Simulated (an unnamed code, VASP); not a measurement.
# Mg2Te3O8 (C2/c): VASP beside the unnamed code

Wanted: the spread between two codes on one cell, functional and k mesh. Of the first pair: The structure shown is the start of the unnamed-code relaxation below; VASP solves that cell, so the two are compared at the walk's first step.

Program: the unnamed code. Level of theory: plane waves, with VASP 6.6.1 beside it; PBEsol. Results are calculated unless marked as measured.

### Step 1. The starting structure

The structure is monoclinic, space group C2/c (No. 15). The conventional cell has a = 12.598 Å, b = 5.219 Å, c = 11.584 Å, α = 90.00°, β = 98.43°, γ = 90.00°. Nearest to Mg lie 6 O at 2.03 to 2.26 Å. Te has 4 O at 1.87 to 2.10 Å nearest. Te has 4 O at 1.88 to 2.32 Å nearest. Nearest to O lie 2 Te at 1.93 to 2.32 Å and 2 Mg at 2.16 to 2.26 Å. Nearest to O lie 2 Te at 1.96 to 2.10 Å and 1 Mg at 2.13 Å. Nearest to O lie 1 Te at 1.87 Å and 1 Mg at 2.03 Å. Farther neighbours and most contacts between anions are not listed.

### Step 2. The unnamed code: relaxation, PBEsol

The unnamed code runs on its default PAW (the set named soft_2) files.

The two programs are compared at the cell with which this relaxation starts, whose forces are those of its first step.

The input, input.yaml:

```yaml
crystal:
  lattice:
    - [6.2991219, -2.6095744, 0.0]
    - [6.2991219, 2.6095744, 0.0]
    - [-1.6982204, 0.0, 11.4586834]
  atoms:
    - { symbol: Mg, position: [0.42440933, 0.03983922, 0.35250792] }
    - { symbol: Mg, position: [0.96016078, 0.57559067, 0.14749208] }
    - { symbol: Mg, position: [0.57559067, 0.96016078, 0.64749208] }
    - { symbol: Mg, position: [0.03983922, 0.42440933, 0.85250792] }
    - { symbol: Te, position: [0.83857884, 0.16142116, 0.25] }
    - { symbol: Te, position: [0.16142116, 0.83857884, 0.75] }
    - { symbol: Te, position: [0.0536654, 0.67443506, 0.44383736] }
    - { symbol: Te, position: [0.32556494, 0.9463346, 0.05616264] }
    - { symbol: Te, position: [0.9463346, 0.32556494, 0.55616264] }
    - { symbol: Te, position: [0.67443506, 0.0536654, 0.94383736] }
    - { symbol: O, position: [0.74634719, 0.72731446, 0.47327599] }
    - { symbol: O, position: [0.27268554, 0.25365281, 0.02672401] }
    - { symbol: O, position: [0.25365281, 0.27268554, 0.52672401] }
    - { symbol: O, position: [0.72731446, 0.74634719, 0.97327599] }
    - { symbol: O, position: [0.75305086, 0.01819585, 0.36388971] }
    - { symbol: O, position: [0.98180415, 0.24694914, 0.13611029] }
    - { symbol: O, position: [0.24694914, 0.98180415, 0.63611029] }
    - { symbol: O, position: [0.01819585, 0.75305086, 0.86388971] }
    - { symbol: O, position: [0.98453922, 0.85481608, 0.14691779] }
    - { symbol: O, position: [0.14518392, 0.01546078, 0.35308221] }
    - { symbol: O, position: [0.01546078, 0.14518392, 0.85308221] }
    - { symbol: O, position: [0.85481608, 0.98453922, 0.64691779] }
    - { symbol: O, position: [0.15605008, 0.44479393, 0.30751712] }
    - { symbol: O, position: [0.55520607, 0.84394992, 0.19248288] }
    - { symbol: O, position: [0.84394992, 0.55520607, 0.69248288] }
    - { symbol: O, position: [0.44479393, 0.15605008, 0.80751712] }
basis:
  ecutwfc: 420
  xc_grid: 2
hamiltonian:
  xc: pbesol
kpoints:
  mp_grid: { grid: [6, 6, 3] }
scf:
  occupations: { method: fermi_dirac, width: 0.01 }
  max_iter: 150
output:
  forces: true
  stress: true
relax:
  f_tol: 0.01
  max_steps: 60
  cell: {}
checkpoint:
  write: "../pbesol.run"
  compress: false
  write_wavefunctions: false
  write_every: 100000
```

Run with:

```bash
$ dft run input.yaml --threads 4 --pin off --max-ram 5652MiB --backend cpu --events-out ev --progress --plain --runs-dir out
```

Numbers of over 12 decimals in the logs are rounded to 6 here.

Log:

```text
Engine: dft, aarch64-unknown-linux-gnu
Pseudopotentials: kind: paw
Pseudopotential: Mg, paw, valence charge 10, recommended cutoff 420 eV (normal), Mg.paw
Pseudopotential: Te, paw, valence charge 16, recommended cutoff 420 eV (normal), Te.paw
Pseudopotential: O, paw, valence charge 6, recommended cutoff 420 eV (normal), O.paw
Functional definition: PBEsol
  exchange = pbesol_x
  correlation = pbesol_c
Crystal: 26 atoms, lattice volume = 376.716 Å³
Basis set: ecut = 420 eV, 7379 PW (Γ), exchange–correlation on 96×96×160 points (8 copies of the dense FFT grid, shifted against one another)
Bands: 142, of which v1, the nominal top of the filled ones, is band 116 counted from 1 (115 counted from 0)
Symmetry: 4 space group operations
Space group: C2/c (ITA 15), of the structure as read, at distance tolerance 7.2e-5 Å
k-points: 34 of 108
Non-local potential: Mg, projectors of the file, l = 0: 3, l = 1: 2, l = 2: 1
Non-local potential: Te, projectors of the file, l = 0: 2, l = 1: 2, l = 2: 2, l = 3: 2
Non-local potential: O, projectors of the file, l = 0: 2, l = 1: 2, l = 2: 1
PAW form: soft (Blöchl's): semilocal exchange-correlation on the pseudo side does not see the compensation charge
PAW frozen core: Mg, regenerated for the run's functional, and the local potential with it (the file was generated under x = pbe(κ = 0.804, μ = 0.219515), c = pbe(β = 0.066725))
PAW frozen core: Te, regenerated for the run's functional, and the local potential with it (the file was generated under x = pbe(κ = 0.804, μ = 0.219515), c = pbe(β = 0.066725))
PAW frozen core: O, regenerated for the run's functional, and the local potential with it (the file was generated under x = pbe(κ = 0.804, μ = 0.219515), c = pbe(β = 0.066725))
PAW one-centre angular grid: Mg, 110 points (default); XC on 64 Gauss nodes
PAW one-centre angular grid: Te, 590 points (default); XC on 64 Gauss nodes
PAW one-centre angular grid: O, 110 points (default); XC on 64 Gauss nodes
Initial density: superposition of atomic densities (neutral atoms: chi_scale 0, normalization atom), corrected by the library's trained network
Initial wavefunctions: pseudopotential atomic-orbital guess
Functional: x = pbesol(κ = 0.804, μ = 0.123457), c = pbesol(β = 0.046)
SCF iter   1: F=—  HF=-58033.171590 eV  |F-HF|=—  |Δ(HF+E_count)|=         —  Δρ=1.34e-2  dr2=5.81e-1  ethr=1.77e-3  ⟨swp⟩=6.0  Hψ=19997  notcnv=0  defer=230
preconditioner: auto → Resta (q_TF=auto, 2.517 Å⁻¹)  ε∞=3.9  [insulator: Δε(μ)=3.398 eV  Ē_g=13.261 eV  σ=0.010 eV  W_gap=1.00  n_scr=98 (ndim 8)  ℏωp=22.6 eV  f_vac=0.123  D(μ)=0.00/eV (n_scr^D=0)  ε∞_Penn≈3.9]
SCF iter   2: F=—  HF=-58033.022018 eV  |F-HF|=—  |Δ(HF+E_count)|=   1.50e-1  Δρ=2.82e-3  dr2=1.77e-2  ethr=2.50e-4  ⟨swp⟩=2.3  Hψ=7674  notcnv=0  defer=664
SCF iter   3: F=—  HF=-58033.019308 eV  |F-HF|=—  |Δ(HF+E_count)|=   2.71e-3  Δρ=1.18e-3  dr2=4.18e-3  ethr=7.64e-6  ⟨swp⟩=2.3  Hψ=6400  notcnv=0  defer=664
SCF iter   4: F=—  HF=-58033.019340 eV  |F-HF|=—  |Δ(HF+E_count)|=   3.19e-5  Δρ=4.51e-4  dr2=6.60e-4  ethr=1.80e-6  ⟨swp⟩=2.4  Hψ=6740  notcnv=0  defer=664
SCF iter   5: F=—  HF=-58033.019294 eV  |F-HF|=—  |Δ(HF+E_count)|=   4.65e-5  Δρ=1.62e-4  dr2=1.13e-4  ethr=2.85e-7  ⟨swp⟩=2.0  Hψ=6477  notcnv=0  defer=664
SCF iter   6: F=—  HF=-58033.019296 eV  |F-HF|=—  |Δ(HF+E_count)|=   2.24e-6  Δρ=3.94e-5  dr2=9.50e-6  ethr=4.86e-8  ⟨swp⟩=2.0  Hψ=5731  notcnv=0  defer=664
SCF iter   7: F=—  HF=-58033.019238 eV  |F-HF|=—  |Δ(HF+E_count)|=   5.81e-5  Δρ=2.11e-5  dr2=1.86e-6  ethr=4.10e-9  ⟨swp⟩=2.0  Hψ=6516  notcnv=0  defer=664
SCF iter   8: F=—  HF=-58033.019239 eV  |F-HF|=—  |Δ(HF+E_count)|=   5.10e-7  Δρ=1.34e-5  dr2=6.43e-7  ethr=8.01e-10  ⟨swp⟩=2.0  Hψ=6520  notcnv=0  defer=664
SCF iter   9: F=-58033.019239 eV  HF=-58033.019239 eV  |F-HF|=8.04e-8  |Δ(HF+E_count)|=   7.30e-8  Δρ=2.94e-6  dr2=5.17e-8  ethr=4.31e-11  ⟨swp⟩=3.0  Hψ=17520  notcnv=0
SCF 1 converged in 9 iterations: F = -58033.019239 eV  dr2 = 5.17e-8
  greatest PAW one-centre occupation: 1.000 electrons in one spin orbital (limit 2), on the Mg atom at site 3 (counted from 0), in its partial waves of l = 0
relax step   1: F+E_penalty+E_count = -58033.01923870 eV  Δ(F+E_penalty+E_count) = +0.000e0 eV  max|allowed force component| = 3.677e-1 eV/Å  Δτ_max = 0.0000 Å  P = +1.575 GPa  Ω = 376.716 Å³  (9 SCF iters, dr2 threshold 1.00e-7 eV, accepted)
[...]
relax step   7: F+E_penalty+E_count = -58033.07309890 eV  Δ(F+E_penalty+E_count) = +1.150e-3 eV  max|allowed force component| = 2.607e-2 eV/Å  Δτ_max = 0.0042 Å  P = -0.019 GPa  Ω = 377.567 Å³  energy of the carried Pulay correction = -2.946e-3 eV  (7 SCF iters, dr2 threshold 5.35e-8 eV, accepted)
[...]
relax step   8: F+E_penalty+E_count = -58033.07347555 eV  Δ(F+E_penalty+E_count) = -3.767e-4 eV  max|allowed force component| = 5.031e-3 eV/Å  Δτ_max = 0.0026 Å  P = -0.000 GPa  Ω = 377.495 Å³  energy of the carried Pulay correction = -2.698e-3 eV  (7 SCF iters, dr2 threshold 4.25e-8 eV, accepted)
[...]
relax step   9: F+E_penalty+E_count = -58033.07655983 eV  Δ(F+E_penalty+E_count) = -3.084e-3 eV  max|allowed force component| = 4.779e-3 eV/Å  Δτ_max = 0.0000 Å  P = +0.011 GPa  Ω = 377.495 Å³  stress off target by 4.54e-2 GPa  SCF on the basis re-selected at this cell (its energy is not comparable with the rows above)  (5 SCF iters)
basis re-selected at this cell: Δ(F+E_penalty+E_count) = -3.084e-3 eV, ΔP = +0.012 GPa vs the last step (what re-selecting the basis moved, of the pressure what is left beyond the Pulay correction that the steps carried, after the strain that the cell walked since its last selection, with what the two solves' SCF thresholds leave and, on support functions, any second-order correction that the steps lacked; it is no m [...]
SCF converged after 5 iterations
Free energy (F): -58033.076560 eV
Harris-Foulkes:  -58033.076560 eV  (|F-HF|=1.31e-10)
Internal energy: -58033.076560 eV  (E = F + TS)
E sigma→0 (E₀):  -58033.076560 eV
Fermi energy:    8.369060 eV
--- Per-component energies (eV) ---
  E_band       = -3128.594200
  E_kinetic    = 4207.707850
  E_local      = -21755.424097  (includes V_loc(G=0)·N_el)
  E_nonlocal   = -690.395226
  E_hartree    = 10175.856252
  E_xc         = -2026.396487
  E_vxc        = -2277.474940  (∫ρ·V_xc dr)
  E_paw        = -31075.566454  (= ΣΔE_a)
  E_vpaw       = -2964.758374  (= ΣTr[D̂ρ^β])
  E_aug_tail   = 0.037988  (compensation charges beyond the density's cutoff)
  E_ewald      = -16871.945332
  E_core_change = 3.048947  (= ΣΔE_core)
  E_smearing   = -0.000000  (= −TS)
  E_closure    = 0.000000  (closes the sum)
  Σ components = -58033.076560   (vs F -58033.076560, Δ=0.00e0)
--- Forces (eV/Å), atoms counted from 1 ---
  atom   1  Mg     0.00477464     0.00028039    -0.00096156
  atom   2  Mg    -0.00477464     0.00028039     0.00096156
  atom   3  Mg    -0.00477464    -0.00028039     0.00096156
  atom   4  Mg     0.00477464    -0.00028039    -0.00096156
  atom   5  Te     0.00000000    -0.00316170    -0.00000000
  atom   6  Te    -0.00000000     0.00316170     0.00000000
  atom   7  Te    -0.00056200    -0.00477906    -0.00244362
  atom   8  Te     0.00056200    -0.00477906     0.00244362
  atom   9  Te     0.00056200     0.00477906     0.00244362
  atom  10  Te    -0.00056200     0.00477906    -0.00244362
  atom  11  O      0.00032799     0.00102509     0.00158676
  atom  12  O     -0.00032799     0.00102509    -0.00158676
  atom  13  O     -0.00032799    -0.00102509    -0.00158676
  atom  14  O      0.00032799    -0.00102509     0.00158676
  atom  15  O      0.00314046     0.00397748    -0.00378688
  atom  16  O     -0.00314046     0.00397748     0.00378688
  atom  17  O     -0.00314046    -0.00397748     0.00378688
  atom  18  O      0.00314046    -0.00397748    -0.00378688
  atom  19  O      0.00056626     0.00054575     0.00418163
  atom  20  O     -0.00056626     0.00054575    -0.00418163
  atom  21  O     -0.00056626    -0.00054575    -0.00418163
  atom  22  O      0.00056626    -0.00054575     0.00418163
  atom  23  O      0.00015875    -0.00135785     0.00102750
  atom  24  O     -0.00015875    -0.00135785    -0.00102750
  atom  25  O     -0.00015875     0.00135785    -0.00102750
  atom  26  O      0.00015875     0.00135785     0.00102750
  max |Σ_I F_I| component: 8.67e-19 eV/Å
--- Stress (GPa, compression-positive) ---
        0.002430       0.000000      -0.002512
        0.000000       0.045441      -0.000000
       -0.002512      -0.000000      -0.014432
  P = ⅓ Tr σ = 0.0111 GPa (0.111 kbar)
--- Relaxed structure (8 steps of the walk, 8 accepted, 1 SCFs on fresh bases) ---
  F+E_penalty+E_count = -58033.07655983 eV   max|allowed force component| = 4.779e-3 eV/Å   (the final SCF, on the basis selected at the relaxed cell)
  cell:  # Å, volume = 377.4954 Å³
    - [6.299998, -2.622243, -0.00272088]
    - [6.299998, 2.622243, -0.00272088]
    - [-1.703406, 0.0, 11.426054]
  atoms:
    - { symbol: Mg, position: [0.422280, 0.042978, 0.352689] }
    - { symbol: Mg, position: [0.957022, 0.577720, 0.147311] }
    - { symbol: Mg, position: [0.577720, 0.957022, 0.647311] }
    - { symbol: Mg, position: [0.042978, 0.422280, 0.852689] }
    - { symbol: Te, position: [0.837076, 0.162924, 0.25] }
    - { symbol: Te, position: [0.162924, 0.837076, 0.750000] }
    - { symbol: Te, position: [0.052363, 0.676537, 0.445132] }
    - { symbol: Te, position: [0.323463, 0.947637, 0.054868] }
    - { symbol: Te, position: [0.947637, 0.323463, 0.554868] }
    - { symbol: Te, position: [0.676537, 0.052363, 0.945132] }
    - { symbol: O, position: [0.743919, 0.726529, 0.473117] }
    - { symbol: O, position: [0.273471, 0.256081, 0.026883] }
    - { symbol: O, position: [0.256081, 0.273471, 0.526883] }
    - { symbol: O, position: [0.726529, 0.743919, 0.973117] }
    - { symbol: O, position: [0.748654, 0.022569, 0.364823] }
    - { symbol: O, position: [0.977431, 0.251346, 0.135177] }
    - { symbol: O, position: [0.251346, 0.977431, 0.635177] }
    - { symbol: O, position: [0.022569, 0.748654, 0.864823] }
    - { symbol: O, position: [0.981665, 0.857421, 0.144228] }
    - { symbol: O, position: [0.142579, 0.018335, 0.355772] }
    - { symbol: O, position: [0.018335, 0.142579, 0.855772] }
    - { symbol: O, position: [0.857421, 0.981665, 0.644228] }
    - { symbol: O, position: [0.156536, 0.446791, 0.306855] }
    - { symbol: O, position: [0.553209, 0.843464, 0.193145] }
    - { symbol: O, position: [0.843464, 0.553209, 0.693145] }
    - { symbol: O, position: [0.446791, 0.156536, 0.806855] }
```

It took 4.7 min on 4 threads of Arm Neoverse V1, shared host.

In the SCF lines HF is the Harris–Foulkes energy and dr2 the Hartree energy of the density residual, in eV; the loop may stop once dr2 is under the threshold and the program's other checks hold. Hψ counts applications of the Hamiltonian.

[end of part 1 of 3]

[Lines on the potential files, build, host, timing and source positions are cut from VASP's logs without a mark.]

[Logs are printed without paths, hosts, clocks, repeated set-up lines and the standing remarks that a program may print on its own settings, such as how far it seeks lower states.]

[Hosts, paths, dates, database ids (printed as entryN), source tags and the programs' standing remarks are cut or masked in the printed files.]

[VASP runs that did not converge can be left out without a line of their own.]
